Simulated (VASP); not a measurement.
Set up this calculation in VASP 6.6.1, as the native input.

- Task: single point
- Functional: PBE
- Potentials or basis: VASP PAW PBE potentials, release 64 (Hf_pv, Cu)
- Cutoff: 520 eV
- k mesh: 11 × 11 × 1
- Occupations: gaussian, width 0.1 eV
- Spin: no spin polarisation
- Dipole correction: yes
- Further INCAR settings: ALGO = Fast; EDIFF = 1e-06; NBANDS = 34

The structure of Hf4Cu lies in POSCAR:

```
Hf4Cu
1.0
    3.1814199335      0.0000000000      0.0000000000
    0.0000000000      3.1814199335      0.0000000000
    0.0000000000      0.0000000000     22.6875206434
Hf Cu
4 1
Direct
    0.5000000000      0.5000000000      0.3305782116
    0.0000000000      0.0000000000      0.4228773939
    0.0000000000      0.0000000000      0.5771226061
    0.5000000000      0.5000000000      0.6694217884
    0.5000000000      0.5000000000      0.5000000000
```

The cell isn't the ideal one: (0 0 1) slab cut from the bulk.

The input as run:

INCAR

```
SYSTEM = Hf4Cu
ALGO = Fast
DIPOL = 0.5 0.5 0.500
EDIFF = 1E-6
ENCUT = 520
GGA = PE
IDIPOL = 3
ISIF = 2
ISMEAR = 0
LASPH = .TRUE.
LCHARG = .TRUE.
LDIPOL = .TRUE.
LELF = .TRUE.
LREAL = .FALSE.
LVACPOTAV = .TRUE.
LVHAR = .TRUE.
LWAVE = .FALSE.
NBANDS = 34
NELM = 100
PREC = Accurate
SIGMA = 0.1
```

KPOINTS

```
k-points
0
G
  11 11 1
  0 0 0
```

Potentials or basis: VASP PAW PBE potentials, release 64 (Hf_pv, Cu).

Run with:

```bash
$ cat potpaw_PBE.64/Hf_pv/POTCAR potpaw_PBE.64/Cu/POTCAR > POTCAR
$ mpirun -np 1 vasp_std > vasp.out
```

It gave:

```json
{
  "Largest force": "0.608 eV/Å",
  "Band gap on the k mesh": "none (metal or under the smearing width)",
  "Work function of the upper face": "3.99 eV",
  "Work function of the lower face": "3.99 eV"
}
```

Wall time 3.4 min on 1 thread of Intel(R) Xeon(R) 6975P-C (Granite Rapids), with other jobs on the host, peak memory 0.4 GiB.
